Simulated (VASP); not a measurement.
# LuZn (Pm-3m) in VASP: a series of runs

LuZn is run at these levels: PBEsol; tasks: single point.

Everything below comes from runs of VASP 6.6.1. Logs are shortened: lines on timing, memory, paths and dates and some standing lists are left out, and cuts for length are marked.

**1. The cell of the first run**

It takes space group Pm-3m (No. 221, cubic). Conventional cell: a = 3.395 Å, b = 3.395 Å, c = 3.395 Å, α = 90.00°, β = 90.00°, γ = 90.00°. Within 3.9 Å of Lu (site symmetry m-3m) lie 8 Zn at 2.94 Å and 6 Lu at 3.40 Å. Within 3.9 Å of Zn (site symmetry m-3m) lie 8 Lu at 2.94 Å and 6 Zn at 3.40 Å.

**2. Single point, PBEsol**

The input, INCAR:

```
SYSTEM = LuZn
PREC = Accurate ; ENCUT = 600
EDIFF = 1E-6 ; ISMEAR = -1
SIGMA = 0.15 ; LREAL = .FALSE.
LASPH = .TRUE. ; NELM = 120
ALGO = Normal ; ISIF = 2
LWAVE = .FALSE. ; LCHARG = .FALSE.
GGA = PS ; NBANDS = 26
GGA_COMPAT = .FALSE.
```

The input, KPOINTS:

```
Automatic mesh
0
G
  8 8 8
  0 0 0
```

The input, POSCAR:

```
LuZn
1.0
    3.3953075923      0.0000000000      0.0000000000
    0.0000000000      3.3953075923      0.0000000000
    0.0000000000      0.0000000000      3.3953075923
Lu Zn
1 1
Direct
    0.0000000000      0.0000000000      0.0000000000
    0.5000000000      0.5000000000      0.5000000000
```

Potentials or basis: VASP PAW PBE potentials, release 64 (Lu, Zn).

Launch:

```bash
$ cat potpaw_PBE.64/Lu/POTCAR potpaw_PBE.64/Zn/POTCAR > POTCAR
$ mpirun -np 1 vasp_std > vasp.out
```

OUTCAR:

```text
SYSTEM = LuZn
   PREC = Accurate
   ENCUT = 600
   EDIFF = 1E-6
   ISMEAR = -1
   LREAL = .FALSE.
   LASPH = .TRUE.
   NELM = 120
   ISIF = 2
   GGA = PS

 ion  position               nearest neighbor table
   1  0.000  0.000  0.000-   2 2.94   2 2.94   2 2.94   2 2.94   2 2.94   2 2.94   2 2.94   2 2.94

   2  0.500  0.500  0.500-   1 2.94   1 2.94   1 2.94   1 2.94   1 2.94   1 2.94   1 2.94   1 2.94

  LATTYP: Found a simple cubic cell.
 ALAT       =     3.3953075923

  Lattice vectors:

 A1 = (   3.3953075923,   0.0000000000,   0.0000000000)
 A2 = (   0.0000000000,   3.3953075923,   0.0000000000)
 A3 = (   0.0000000000,   0.0000000000,   3.3953075923)

Analysis of symmetry for initial positions (statically):
=====================================================================
 Subroutine PRICEL returns:
 Original cell was already a primitive cell.

 Routine SETGRP: Setting up the symmetry group for a
 simple cubic supercell.

 Subroutine GETGRP returns: Found 48 space group operations
 (whereof 48 operations were pure point group operations)
 out of a pool of 48 trial point group operations.

The static configuration has the point symmetry O_h .

Analysis of symmetry for dynamics (positions and initial velocities):
=====================================================================
 Subroutine PRICEL returns:
 Original cell was already a primitive cell.

 Routine SETGRP: Setting up the symmetry group for a
 simple cubic supercell.

 Subroutine GETGRP returns: Found 48 space group operations
 (whereof 48 operations were pure point group operations)
 out of a pool of 48 trial point group operations.

The dynamic configuration has the point symmetry O_h .

 Subroutine INISYM returns: Found 48 space group operations
 (whereof 48 operations are pure point group operations),
 and found     1 'primitive' translations

----------------------------------------------------------------------------------------

                                     Primitive cell

  volume of cell :      39.1415

  direct lattice vectors                    reciprocal lattice vectors
     3.395307592  0.000000000  0.000000000     0.294524126  0.000000000  0.000000000
     0.000000000  3.395307592  0.000000000     0.000000000  0.294524126  0.000000000
     0.000000000  0.000000000  3.395307592     0.000000000  0.000000000  0.294524126

  length of vectors
     3.395307592  3.395307592  3.395307592     0.294524126  0.294524126  0.294524126

  position of ions in fractional coordinates (direct lattice)
     0.000000000  0.000000000  0.000000000
     0.500000000  0.500000000  0.500000000

  ion indices of the primitive-cell ions
   primitive index   ion index
                 1           1
                 2           2

----------------------------------------------------------------------------------------

 KPOINTS: Automatic mesh

Automatic generation of k-mesh.
 Grid dimensions read from file:
 generate k-points for:    8    8    8

 Generating k-lattice:

  Cartesian coordinates                     Fractional coordinates (reciprocal lattice)
     0.036815516  0.000000000  0.000000000     0.125000000  0.000000000  0.000000000
     0.000000000  0.036815516  0.000000000     0.000000000  0.125000000  0.000000000
     0.000000000  0.000000000  0.036815516     0.000000000  0.000000000  0.125000000

  Length of vectors
     0.036815516  0.036815516  0.036815516

  Shift w.r.t. Gamma in fractional coordinates (k-lattice)
     0.000000000  0.000000000  0.000000000

 Subroutine IBZKPT returns following result:
 ===========================================

 Found     35 irreducible k-points:

 Following reciprocal coordinates:
            Coordinates               Weight
  0.000000  0.000000  0.000000      1.000000
  0.125000  0.000000  0.000000      6.000000
  0.250000  0.000000  0.000000      6.000000
  0.375000  0.000000  0.000000      6.000000
  0.500000  0.000000  0.000000      3.000000
  0.125000  0.125000  0.000000     12.000000
[... 16 lines left out ...]
  0.375000  0.375000  0.125000     24.000000
  0.500000  0.375000  0.125000     24.000000
 [... further k-points ...]
   k-points           NKPTS =     35   k-points in BZ     NKDIM =     35   number of bands    NBANDS=     26
   number of dos      NEDOS =    301   number of ions     NIONS =      2
   total plane-waves  NPLWV =  21952
   dimension x,y,z NGX =    28 NGY =   28 NGZ =   28
   dimension x,y,z NGXF=    56 NGYF=   56 NGZF=   56
   ions per type =               1   1
   NGX,Y,Z   is equivalent  to a cutoff of  13.71, 13.71, 13.71 a.u.
   NGXF,Y,Z  is equivalent  to a cutoff of  27.42, 27.42, 27.42 a.u.
 SYSTEM =  LuZn
   PREC   = accura    normal or accurate (medium, high low for compatibility)
   ISTART =      0    job   : 0-new  1-cont  2-samecut
   ICHARG =      2    charge: 1-file 2-atom 10-const
   ISPIN  =      1    spin polarized calculation?
   LNONCOLLINEAR =      F non collinear calculations
   LSORBIT =      F    spin-orbit coupling
   LASPH  =      T    aspherical Exc in radial PAW
   ENCUT  =  600.0 eV  44.10 Ry    6.64 a.u.   6.78  6.78  6.78*2*pi/ulx,y,z
   NELM   =    120;   NELMIN=  2; NELMDL= -5     # of ELM steps
   EDIFF  = 0.1E-05   stopping-criterion for ELM
   LREAL  =      F    real-space projection
   EDIFFG = 0.1E-04   stopping-criterion for IOM
   NSW    =      0    number of steps for IOM
   IBRION =     -1    ionic relax: 0-MD 1-quasi-New 2-CG
   NFREE  =      0    steps in history (QN), initial steepest desc. (CG)
   ISIF   =      2    stress and relaxation
   ISYM   =      2    0-nonsym 1-usesym 2-fastsym
   POTIM  = 0.5000    time-step for ionic-motion
   TEBEG  =    0.0;   TEEND  =   0.0 temperature during run
   PSTRESS=    0.0 pullay stress
   NELECT =      37.0000    total number of electrons
   NUPDOWN=      -1.0000    fix difference up-down
   EMIN   =  10.00;   EMAX   =-10.00  energy-range for DOS
   EFERMI =   0.00;   METHOD = LEGACY
   ISMEAR =    -1;   SIGMA  =   0.15  broadening in eV -4-tet -1-fermi 0-gaus
   EFERMI_NEDOS =   21; number of points for ismear=-14 and -15
   IALGO  =     38    algorithm
   IMIX   =      4    mixing-type and parameters
     AMIX     =   0.40;   BMIX     =  1.00
     AMIX_MAG =   1.60;   BMIX_MAG =  1.00
  volume/ion in A,a.u.               =      19.57       132.07
  Fermi-wavevector in a.u.,A,eV,Ry     =   1.606681  3.036187 35.122396  2.581423
  Thomas-Fermi vector in A             =   2.702830
   LORBIT       =      0    0 simple, 1 ext, 2 COOP (PROOUT), +10 PAW based schemes
   GGA     = PS    functional components
   LHFCALC =     F    Hartree Fock is set to
   AEXX    =    0.0000 exact exchange contribution
   IVDW    =     0    specifies the selected vdW correction
   LEPSILON=     F    determine dielectric tensor
   LRPA    =     F    only Hartree local field effects (RPA)
 non-spin polarized calculation
  energy-cutoff  :      600.00
  volume of cell :       39.14
 maximum number of plane-waves:      1328
 NGX is ok and might be reduce to    28
   NGX = 13   NGY = 13   NGZ = 13

 number of electron      37.0000008 magnetization

 Free energy of the ion-electron system (eV)
  ---------------------------------------------------
  ext. energy  EPLUGINS =         0.00000000
  ---------------------------------------------------
  free energy    TOTEN  =        -7.25748675 eV

  energy without entropy =       -7.14693825  energy(sigma->0) =       -7.20221250

 E-fermi :   2.8628     XC(G=0): -11.7546

 val. band max:        2.8114195463   @ k =   0.1250   0.0000   0.0000
 cond. band min:       2.8805352399   @ k =   0.1250   0.1250   0.0000
 fundamental gap:      0.0691156937
 Fermi energy:         2.8628159864

 k-point     1 :       0.0000    0.0000    0.0000
  band No.  band energies     occupation
      1     -53.2540      2.00000
      2     -23.8035      2.00000
      3     -23.8035      2.00000
      4     -23.8035      2.00000
      5      -5.3691      2.00000
      6      -4.4972      2.00000
[... 18 lines left out ...]
     25       8.2280      0.00000
     26      12.4798      0.00000

 k-point     2 :       0.1250    0.0000    0.0000
  band No.  band energies     occupation
      1     -53.2520      2.00000
      2     -23.8554      2.00000
      3     -23.7992      2.00000
      4     -23.7992      2.00000
      5      -5.1009      2.00000
      6      -4.4849      2.00000
[... 18 lines left out ...]
     25       9.7516      0.00000
     26      13.4163      0.00000

 k-point     3 :       0.2500    0.0000    0.0000
  band No.  band energies     occupation
      1     -53.2474      2.00000
      2     -23.9784      2.00000
      3     -23.7889      2.00000
      4     -23.7889      2.00000
      5      -4.4553      2.00000
      6      -4.4512      2.00000
[... 18 lines left out ...]
     25      11.3937      0.00000
     26      13.3009      0.00000

 k-point     4 :       0.3750    0.0000    0.0000
  band No.  band energies     occupation
      1     -53.2428      2.00000
      2     -24.0982      2.00000
      3     -23.7785      2.00000
      4     -23.7785      2.00000
      5      -4.4256      2.00000
      6      -4.3115      2.00000
[... 18 lines left out ...]
     25      13.1101      0.00000
     26      13.1101      0.00000

 k-point     5 :       0.5000    0.0000    0.0000
  band No.  band energies     occupation
      1     -53.2409      2.00000
      2     -24.1470      2.00000
      3     -23.7741      2.00000
      4     -23.7741      2.00000
      5      -4.4133      2.00000
      6      -4.2750      2.00000
[... 18 lines left out ...]
     25      13.4811      0.00000
     26      14.5980      0.00000

 k-point     6 :       0.1250    0.1250    0.0000
  band No.  band energies     occupation
      1     -53.2501      2.00000
      2     -23.8540      2.00000
      3     -23.8472      2.00000
      4     -23.7949      2.00000
      5      -4.8524      2.00000
      6      -4.4599      2.00000
[... 427 lines left out ...]
 k-point    21 :       0.3750    0.2500    0.1250
  band No.  band energies     occupation
      1     -53.2346      2.00000
      2     -24.0678      2.00000
      3     -23.9380      2.00000
      4     -23.8109      2.00000
      5      -4.4157      2.00000
      6      -4.3536      2.00000
[... 18 lines left out ...]
     25      11.9854      0.00000
     26      13.2388      0.00000

 k-point    22 :       0.5000    0.2500    0.1250
  band No.  band energies     occupation
      1     -53.2327      2.00000
      2     -24.1146      2.00000
      3     -23.9322      2.00000
      4     -23.8062      2.00000
      5      -4.4310      2.00000
      6      -4.3509      2.00000
[... 18 lines left out ...]
     25      11.6018      0.00000
     26      13.2518      0.00000

 k-point    23 :       0.3750    0.3750    0.1250
  band No.  band energies     occupation
      1     -53.2301      2.00000
      2     -24.0539      2.00000
      3     -24.0480      2.00000
      4     -23.7994      2.00000
      5      -4.4728      2.00000
      6      -4.3575      2.00000
[... 18 lines left out ...]
     25      10.8680      0.00000
     26      13.4464      0.00000

 k-point    24 :       0.5000    0.3750    0.1250
  band No.  band energies     occupation
      1     -53.2282      2.00000
      2     -24.0969      2.00000
      3     -24.0439      2.00000
      4     -23.7946      2.00000
      5      -4.4951      2.00000
      6      -4.3620      2.00000
[... 18 lines left out ...]
     25      10.7981      0.00000
     26      13.3386      0.00000

 [... further k-points ...]
[... 5 lines left out ...]
  --------------------------------------------------------------------------------------
  -------------------------------------------------------------------------------------
  Total        0.6648516      0.6648516      0.6648516      0.0000000      0.0000000     -0.0000000
  in kB       27.2143470     27.2143470     27.2143470      0.0000000      0.0000000     -0.0000000
  external PRESSURE =      27.2143470 kB  Pullay stress =       0.0000000 kB

 VOLUME and BASIS-vectors are now :
 -----------------------------------------------------------------------------
  energy-cutoff  :      600.00
  volume of cell :       39.14
      direct lattice vectors                 reciprocal lattice vectors
     3.395307592  0.000000000  0.000000000     0.294524126  0.000000000  0.000000000
     0.000000000  3.395307592  0.000000000     0.000000000  0.294524126  0.000000000
     0.000000000  0.000000000  3.395307592     0.000000000  0.000000000  0.294524126

 POSITION                                       TOTAL-FORCE (eV/Angst)
 -----------------------------------------------------------------------------------
      0.00000      0.00000      0.00000         0.000000      0.000000      0.000000
      1.69765      1.69765      1.69765         0.000000      0.000000      0.000000
 -----------------------------------------------------------------------------------
    total drift:                               -0.000000      0.000000      0.000000

  FREE ENERGIE OF THE ION-ELECTRON SYSTEM (eV)
  ---------------------------------------------------
  free  energy   TOTEN  =        -7.2574867482 eV

  energy  without entropy=       -7.1469382535  energy(sigma->0) =       -7.20221250
```

Wall time 32 s (1 thread of Intel Xeon (Emerald Rapids), shared host); peak memory 0.2 GiB.

What came out:

* Free energy: -7.2575 eV
* Pressure: 2.7 GPa
* Band gap on the k mesh: zero (an odd number of electrons rules out a gap without spin polarisation)

Levels at points of the mesh, in eV from the Fermi level:
| k point | band 17 | band 18 | band 19 | band 20 | band 21 | band 22 |
| --- | --- | --- | --- | --- | --- | --- |
| (0.00, 0.00, 0.00) | -4.84 | 0.08 | 0.08 | 5.27 | 5.27 | 5.27 |
| (0.50, 0.00, 0.00) | -4.42 | -4.28 | 0.56 | 1.75 | 1.75 | 5.51 |
| (0.50, 0.50, 0.00) | -4.16 | -0.37 | -0.37 | -0.11 | 3.49 | 3.49 |
| (0.50, 0.50, 0.50) | -2.15 | -2.15 | -2.15 | 0.19 | 5.55 | 5.55 |

Caveat: the PAW data sets were made with another functional, which shifts forces and pressure a little; spin-orbit coupling is left out, which moves the levels of the heavy elements.

**3. Single point, PBEsol**

This run uses another cell than the first one, of 18.72 Å³/atom.

The input, INCAR:

```
SYSTEM = LuZn
ALGO = Normal ; EDIFF = 1E-6
ENCUT = 600 ; GGA = PS
GGA_COMPAT = .False. ; ISIF = 2
ISMEAR = -1 ; LASPH = .True.
LCHARG = .False. ; LREAL = .False.
LWAVE = .False. ; NBANDS = 26
NELM = 120 ; PREC = Accurate
SIGMA = 0.15
```

The input, KPOINTS:

```
k-points
0
Gamma
  8 8 8
  0 0 0
```

The input, POSCAR:

```
LuZn
1.0
    3.3453693442      0.0000000000      0.0000000000
    0.0000000000      3.3453693442      0.0000000000
    0.0000000000      0.0000000000      3.3453693442
Lu Zn
1 1
Direct
    0.0000000000      0.0000000000      0.0000000000
    0.5000000000      0.5000000000      0.5000000000
```

Potentials or basis: VASP PAW PBE potentials, release 64 (Lu, Zn).

Launch:

```bash
$ cat potpaw_PBE.64/Lu/POTCAR potpaw_PBE.64/Zn/POTCAR > POTCAR
$ mpirun -np 1 vasp_std > vasp.out
```

Run time: 86 s. Hardware: 1 thread of Intel Xeon 8481C, shared host; peak memory 0.2 GiB.

It converged, with:

```
Free energy            : -7.2068 eV
Pressure               : 6.9 GPa
Band gap on the k mesh : zero (an odd number of electrons rules out a gap without spin polarisation)
```

Levels at points of the mesh, in eV from the Fermi level:
```csv
k point,band 15,band 16,band 17,band 18,band 19,band 20,band 21,band 22,band 23,band 24
"(0.00, 0.00, 0.00)",-4.77,-4.77,-4.75,0.04,0.04,5.49,5.49,5.49,5.59,5.59
"(0.50, 0.00, 0.00)",-4.72,-4.72,-4.52,-4.25,0.53,1.78,1.78,5.74,7.14,8.94
"(0.50, 0.50, 0.00)",-4.73,-4.72,-4.26,-0.32,-0.32,-0.06,3.62,3.62,7.39,8.28
"(0.50, 0.50, 0.50)",-4.74,-4.74,-2.29,-2.29,-2.29,0.35,5.88,5.88,5.88,7.59
```

Caveat: the cell stands under pressure; the PAW data sets were made with another functional, which shifts forces and pressure a little; spin-orbit coupling is left out, which moves the levels of the heavy elements.

The gap in the log of VASP goes by the Fermi energy; the results here count the filled bands.